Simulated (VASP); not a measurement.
## ZnPt: electric field gradients with PBEsol

The system is ZnPt.

```
Zn Pt
1.0
     2.86400    0.00000    0.00000
     0.00000    2.86400    0.00000
     0.00000    0.00000    3.54510
Zn Pt
1 1
Direct
  0.50000 0.50000 0.50000
  0.00000 0.00000 0.00000
```

This cell differs from its parent crystal: zz strain of +1 %.

```json
{"Program": "VASP 6.6.1", "Task": "electric field gradients", "Functional": "PBEsol", "Potentials or basis": "VASP PAW PBE potentials, release 64 (Zn, Pt)", "Cutoff": "520 eV", "k mesh": "11 × 11 × 9", "Occupations": "fermi-dirac, width 0.05 eV", "Spin": "no spin polarisation", "Dipole correction": "no", "Further INCAR settings": "ALGO = Normal; EDIFF = 1e-08; NBANDS = 18"}
```

```yaml
Pressure: -7.1 GPa
Band_gap_on_the_k_mesh: zero (bands 11 and 12 overlap by 4.16 eV)
Largest_electric_field_gradient_by_atom: Zn -20.6; Pt +185.9 V/Å²
```

Stress tensor (GPa, compression positive):
```
-7.01  0.00  0.00
 0.00 -7.01  0.00
 0.00  0.00 -7.32
```

Levels at points of the mesh, in eV from the Fermi level:
```
           k point  band 8  band 9  band 10  band 11  band 12  band 13  band 14  band 15
(0.00, 0.00, 0.00)   -3.87   -1.42    -1.42    -0.83     2.35     8.51     8.51     8.65
```

Electric field gradients, principal values (V/Å²):
```csv
atom,least,middle,greatest (by size)
1 Zn,10.319,10.319,-20.638
2 Pt,-92.957,-92.957,185.913
```

Run time: 33 s on 1 thread of AMD EPYC 7R13 Processor (Zen 3), on a shared host, peak memory 0.16 GiB.

Caveat: the cell differs from its parent crystal (zz strain of +1 %); the cell stands under tension; without QUAD_EFG the Cq values of the log hold for a quadrupole moment of 1 mb, not for the nuclei; the PAW data sets were made with another functional, which shifts forces and pressure a little; spin-orbit coupling is left out, which moves the levels of the heavy elements.
